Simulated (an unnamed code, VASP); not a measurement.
# SnTe: VASP beside the unnamed code, part 2 of 2

Wanted: the spread between two codes on one cell, functional and k mesh. The cell is taken from a series of runs on this material, whose earlier steps may have relaxed, scaled, displaced or heated it; both programs get it as it stands.

VASP 6.6.1 and the unnamed code.

So far: Starting point; the unnamed code: zone-centre phonons, PBEsol.

## 3. VASP: zone-centre phonons, PBEsol

Level of this step: PBEsol; plane waves and PAW (Sn_d, Te) (VASP).

The same cell, functional, mesh and smearing now go to VASP, with its own data sets.

Lines of VASP's logs that name or quote its potential files are left out.

The input, INCAR:

```
SYSTEM = SnTe
PREC = Accurate
ENCUT = 500
EDIFF = 1E-08
NELM = 120
ISMEAR = 1
SIGMA = 0.2
LREAL = .FALSE.
ALGO = Normal
GGA = PS
NBANDS = 16
LORBIT = 11
LWAVE = .FALSE.
LCHARG = .FALSE.
ISIF = 2
IBRION = 8
LASPH = .TRUE.
GGA_COMPAT = .FALSE.
KPAR = 2
```

The input, POSCAR:

```
SnTe
1.0
    0.0000000000      3.5416960247      3.5416960247
    3.5416960247      0.0000000000      3.5416960247
    3.5416960247      3.5416960247      0.0000000000
Sn Te
1 1
Direct
    0.0000000000      0.0000000000      0.0000000000
    0.7500000000      0.7500000000      0.7500000000
```

The input, KPOINTS:

```
Automatic mesh
0
Gamma
12 12 12
0 0 0
```

Potentials, in the order of the species: Sn_d and Te (PBE family, release 64).

The run is started by

```bash
$ mpirun -np 2 vasp_std
```

Numbers of over 12 decimals in the logs are rounded to 6 here.

Output:

```text
[banner, memory and clock lines left out]
running    2 mpi-ranks, on    1 nodes
 distrk:  each k-point on    1 cores,    2 groups
 distr:  one band on    1 cores,    1 groups

 POSCAR found type information on POSCAR SnTe
 POSCAR found :  2 types and       2 ions
|                                                                             |
|               ----> ADVICE to this user running VASP <----                  |
|                                                                             |
|     You enforced a specific xc type in the INCAR file but a different       |
|     [... a line on the potential file left out ...]
|     I HOPE YOU KNOW WHAT YOU ARE DOING!                                     |
|                                                                             |

 LDA part: xc-table for (Slater+PW92), standard interpolation
 POSCAR, INCAR and KPOINTS ok, starting setup
 FFT: planning ... GRIDC
 FFT: planning ... GRID_SOFT
 FFT: planning ... GRID
 WAVECAR not read
 entering main loop
       N       E                     dE             d eps       ncg     rms          rms(c)
DAV:   1     0.120150094322E+03    0.12015E+03   -0.92530E+03  2304   0.123E+03
DAV:   2     0.286113966699E+01   -0.11729E+03   -0.11515E+03  2568   0.311E+02
DAV:   3    -0.744405091838E+01   -0.10305E+02   -0.10247E+02  2872   0.884E+01
DAV:   4    -0.774019419078E+01   -0.29614E+00   -0.29610E+00  2800   0.165E+01
DAV:   5    -0.775328320938E+01   -0.13089E-01   -0.13089E-01  3384   0.310E+00    0.518E+00
DAV:   6    -0.763080775864E+01    0.12248E+00   -0.30153E-01  2944   0.304E+00    0.339E+00
DAV:   7    -0.762436118315E+01    0.64466E-02   -0.73780E-02  2616   0.113E+00    0.105E+00
DAV:   8    -0.762402208200E+01    0.33910E-03   -0.97001E-03  2800   0.685E-01    0.234E-01
DAV:   9    -0.762438983355E+01   -0.36775E-03   -0.19238E-03  2848   0.290E-01    0.496E-02
DAV:  10    -0.762445368903E+01   -0.63855E-04   -0.33217E-04  2992   0.116E-01    0.364E-02
DAV:  11    -0.762455034721E+01   -0.96658E-04   -0.19943E-04  2632   0.673E-02    0.434E-02
DAV:  12    -0.762454826112E+01    0.20861E-05   -0.85291E-06  2888   0.163E-02    0.183E-02
DAV:  13    -0.762454876390E+01   -0.50279E-06   -0.32979E-06  2704   0.866E-03    0.525E-03
DAV:  14    -0.762454886560E+01   -0.10170E-06   -0.21279E-07  2936   0.397E-03    0.561E-03
DAV:  15    -0.762454892587E+01   -0.60264E-07   -0.24972E-08  2648   0.797E-04    0.414E-03
DAV:  16    -0.762454900793E+01   -0.82063E-07   -0.15943E-08  2232   0.830E-04    0.185E-04
DAV:  17    -0.762454900613E+01    0.18049E-08   -0.11213E-09  1480   0.228E-04
   1 F= -.76245490E+01 E0= -.76248668E+01  d E =0.953258E-03
 Linear response reoptimize wavefunctions to high precision
DAV:   1    -0.762454900164E+01    0.44865E-08   -0.26255E-10  1904   0.180E-04
DAV:   2    -0.762454900161E+01    0.31378E-10   -0.75888E-11  1296   0.733E-05
 Linear response DOF=           2
 Linear response progress:
  Degree of freedom:   1/  2
       N       E                     dE             d eps       ncg     rms          rms(c)
RMM:   1    -0.217589136768E+00   -0.21759E+00    0.29413E-01 10756   0.106E+01
RMM:   2    -0.222535655930E+00   -0.49465E-02   -0.15209E-02 16229   0.934E-01    0.611E-02
RMM:   3    -0.222553721472E+00   -0.18066E-04   -0.13445E-03 17730   0.272E-01    0.277E-02
RMM:   4    -0.222419044544E+00    0.13468E-03   -0.10029E-04 17844   0.786E-02    0.123E-02
RMM:   5    -0.222406329201E+00    0.12715E-04   -0.68012E-06 17583   0.247E-02    0.555E-03
RMM:   6    -0.222406367820E+00   -0.38619E-07    0.38248E-08 17028   0.890E-03    0.117E-03
RMM:   7    -0.222414078959E+00   -0.77111E-05    0.13503E-06 17680   0.312E-03    0.317E-04
RMM:   8    -0.222412472426E+00    0.16065E-05    0.74318E-07 18108   0.120E-03    0.135E-04
RMM:   9    -0.222411698480E+00    0.77395E-06    0.28787E-07 18147   0.491E-04    0.212E-05
RMM:  10    -0.222411760513E+00   -0.62033E-07    0.25239E-07 19395   0.190E-04    0.117E-05
RMM:  11    -0.222411950460E+00   -0.18995E-06    0.17587E-07 19075   0.878E-05    0.270E-06
RMM:  12    -0.222411953195E+00   -0.27352E-08    0.81786E-08 18891   0.487E-05    0.181E-06
 first order change of Fermi-energy   0.21163E-03
 force on displaced ion       1 direction 1 :  -2.666  -0.000  -0.000
 Linear response progress:
  Degree of freedom:   2/  2
       N       E                     dE             d eps       ncg     rms          rms(c)
RMM:   1    -0.502936897660E-01   -0.50294E-01    0.65605E-02 18381   0.964E-01
RMM:   2    -0.500262293292E-01    0.26746E-03   -0.28807E-03 15740   0.279E-01    0.555E-02
RMM:   3    -0.501346165428E-01   -0.10839E-03   -0.19513E-04 17511   0.789E-02    0.293E-02
RMM:   4    -0.502536581338E-01   -0.11904E-03   -0.35907E-05 17374   0.350E-02    0.619E-03
RMM:   5    -0.502611584396E-01   -0.75003E-05   -0.37908E-06 17744   0.861E-03    0.225E-03
RMM:   6    -0.502551261103E-01    0.60323E-05   -0.21402E-07 17341   0.246E-03    0.637E-04
RMM:   7    -0.502541984988E-01    0.92761E-06    0.11738E-09 17547   0.780E-04    0.274E-04
RMM:   8    -0.502541535861E-01    0.44913E-07   -0.19242E-08 16981   0.439E-04    0.655E-05
RMM:   9    -0.502540067394E-01    0.14685E-06    0.54022E-09 18162   0.126E-04    0.366E-05
RMM:  10    -0.502541423606E-01   -0.13562E-06   -0.14342E-07 17688   0.551E-05    0.101E-05
RMM:  11    -0.502541696400E-01   -0.27279E-07   -0.45722E-08 19299   0.208E-05    0.533E-06
RMM:  12    -0.502541677703E-01    0.18697E-08   -0.18506E-08 17539   0.115E-05    0.104E-06
 first order change of Fermi-energy  -0.15549E-03
 force on displaced ion       2 direction 1 :  -2.677   0.000   0.000
 Linear response finished
```

Parts of OUTCAR (step 3):

```text
ion  position               nearest neighbor table
   1  0.000  0.000  0.000-   2 3.07   2 3.07   2 3.07   2 3.07
   2  0.750  0.750  0.750-   1 3.07   1 3.07   1 3.07   1 3.07

  LATTYP: Found a face centered cubic cell.
 ALAT       =     7.0833920494

 Subroutine GETGRP returns: Found 24 space group operations
 (whereof 24 operations were pure point group operations)

The static configuration has the point symmetry T_d .

 Found     72 irreducible k-points:

   k-points           NKPTS =     72   k-points in BZ     NKDIM =     72   number of bands    NBANDS=     16

   dimension x,y,z NGX =    40 NGY =   40 NGZ =   40
   dimension x,y,z NGXF=    80 NGYF=   80 NGZF=   80

   ENCUT  =  500.0 eV  36.75 Ry    6.06 a.u.   9.13  9.13  9.13*2*pi/ulx,y,z

   NELECT =      20.0000    total number of electrons

 k-points in reciprocal lattice and weights: Automatic mesh
   0.00000000  0.00000000  0.00000000       0.001
   0.08333333  0.00000000  0.00000000       0.005
   0.16666667  0.00000000  0.00000000       0.005
   0.25000000  0.00000000  0.00000000       0.005
   0.33333333  0.00000000  0.00000000       0.005
   0.41666667  0.00000000  0.00000000       0.005
   0.50000000  0.00000000  0.00000000       0.002
   0.08333333  0.08333333  0.00000000       0.003
   0.16666667  0.08333333  0.00000000       0.014
[...]
-0.33333333  0.50000000  0.16666667       0.007
  -0.25000000  0.50000000  0.25000000       0.003

 average (electrostatic) potential at core
       1-103.5880       2 -90.6694

  Total        0.0039819      0.0039819      0.0039819      0.0000000      0.0000000     -0.0000000
  in kB        0.0718025      0.0718025      0.0718025      0.0000000      0.0000000     -0.0000000
  external PRESSURE =       0.0718025 kB  Pullay stress =       0.0000000 kB

  energy-cutoff  :      500.00
  volume of cell :       88.85
      direct lattice vectors                 reciprocal lattice vectors
     0.000000000  3.541696025  3.541696025    -0.141175300  0.141175300  0.141175300
     3.541696025  0.000000000  3.541696025     0.141175300 -0.141175300  0.141175300
     3.541696025  3.541696025  0.000000000     0.141175300  0.141175300 -0.141175300

 POSITION                                       TOTAL-FORCE (eV/Angst)
 -----------------------------------------------------------------------------------
      0.00000      0.00000      0.00000        -0.000000     -0.000000     -0.000000
      5.31254      5.31254      5.31254         0.000000      0.000000      0.000000
 -----------------------------------------------------------------------------------
    total drift:                                0.000000      0.000000      0.000000

 Eigenvectors and eigenvalues of the dynamical matrix
 ----------------------------------------------------

   1 f  =    3.258374 THz    20.472965 2PiTHz  108.687642 cm-1    13.475544 meV
             X         Y         Z           dx          dy          dz
      0.000000  0.000000  0.000000     0.719003   -0.000000    0.000000
      5.312544  5.312544  5.312544    -0.695007    0.000000    0.000000

   2 f  =    3.258374 THz    20.472965 2PiTHz  108.687642 cm-1    13.475544 meV
             X         Y         Z           dx          dy          dz
      0.000000  0.000000  0.000000    -0.000000   -0.719003   -0.000000
      5.312544  5.312544  5.312544     0.000000    0.695007    0.000000

   3 f  =    3.258374 THz    20.472965 2PiTHz  108.687642 cm-1    13.475544 meV
             X         Y         Z           dx          dy          dz
      0.000000  0.000000  0.000000     0.000000   -0.000000    0.719003
      5.312544  5.312544  5.312544    -0.000000    0.000000   -0.695007

   4 f/i=    0.003523 THz     0.022135 2PiTHz    0.117512 cm-1     0.014570 meV
             X         Y         Z           dx          dy          dz
      0.000000  0.000000  0.000000     0.667323    0.064256   -0.183263
      5.312544  5.312544  5.312544     0.690364    0.066474   -0.189591

   5 f/i=    0.003523 THz     0.022135 2PiTHz    0.117512 cm-1     0.014570 meV
             X         Y         Z           dx          dy          dz
      0.000000  0.000000  0.000000    -0.192970    0.145650   -0.651600
      5.312544  5.312544  5.312544    -0.199632    0.150679   -0.674098

   6 f/i=    0.003523 THz     0.022135 2PiTHz    0.117512 cm-1     0.014570 meV
             X         Y         Z           dx          dy          dz
      0.000000  0.000000  0.000000     0.021837   -0.676529   -0.157690
      5.312544  5.312544  5.312544     0.022591   -0.699888   -0.163134

 ELASTIC MODULI CONTR FROM IONIC RELAXATION (kBar)
 Direction    XX          YY          ZZ          XY          YZ          ZX
 --------------------------------------------------------------------------------
 XX          -0.0000     -0.0000     -0.0000     -0.0000      0.0000     -0.0000
 YY          -0.0000     -0.0000     -0.0000     -0.0000     -0.0000     -0.0000
 ZZ          -0.0000     -0.0000     -0.0000      0.0000     -0.0000     -0.0000
 XY          -0.0000     -0.0000      0.0000   -148.5403      0.0000      0.0000
 YZ           0.0000     -0.0000     -0.0000      0.0000   -148.5403     -0.0000
 ZX          -0.0000     -0.0000     -0.0000      0.0000     -0.0000   -148.5403
 --------------------------------------------------------------------------------
```

## 4. Side by side

Known differences besides the potentials themselves: VASP's run holds the zone centre alone; the data sets hold 30 valence electrons in the unnamed code (on its PAW soft_1 files) and 20 in VASP; the cutoff is 420 eV in the unnamed code and 500 eV in VASP; the unnamed code makes its cores anew for this functional, VASP keeps those of its PBE data sets. Total energies have different zeros and are not compared.

Compared:

```
                  quantity  unnamed  VASP  difference
optical mode 1 to 3 (cm⁻¹)   108.4  108.7     -0.28 %
```

Modes are paired by rising frequency, not by their patterns, so a pair may set unlike modes beside each other; they are those without the splitting of longitudinal modes.

## 5. Summary of results

* r.m.s. difference of the optical zone-centre modes, each program's sorted by frequency (zone-centre phonons, PBEsol): 0.31 cm⁻¹

What this shows: The r.m.s. difference of the optical zone-centre modes, each program's sorted by frequency is 0.31 cm⁻¹ (zone-centre phonons, PBEsol). The data sets hold unlike numbers of valence electrons (30 in the unnamed code and 20 in VASP), so part of the differences may come from the potentials. How closely two codes agree says nothing of how well the functional describes the real material.

[Lines on the potential files, build, host, timing and source positions are cut from VASP's logs without a mark.]

[Logs are printed without paths, hosts, clocks, repeated set-up lines and the standing remarks that a program may print on its own settings, such as how far it seeks lower states.]

[Hosts, paths, dates, database ids (printed as entryN), source tags and the programs' standing remarks are cut or masked in the printed files.]

[VASP runs that did not converge can be left out without a line of their own.]
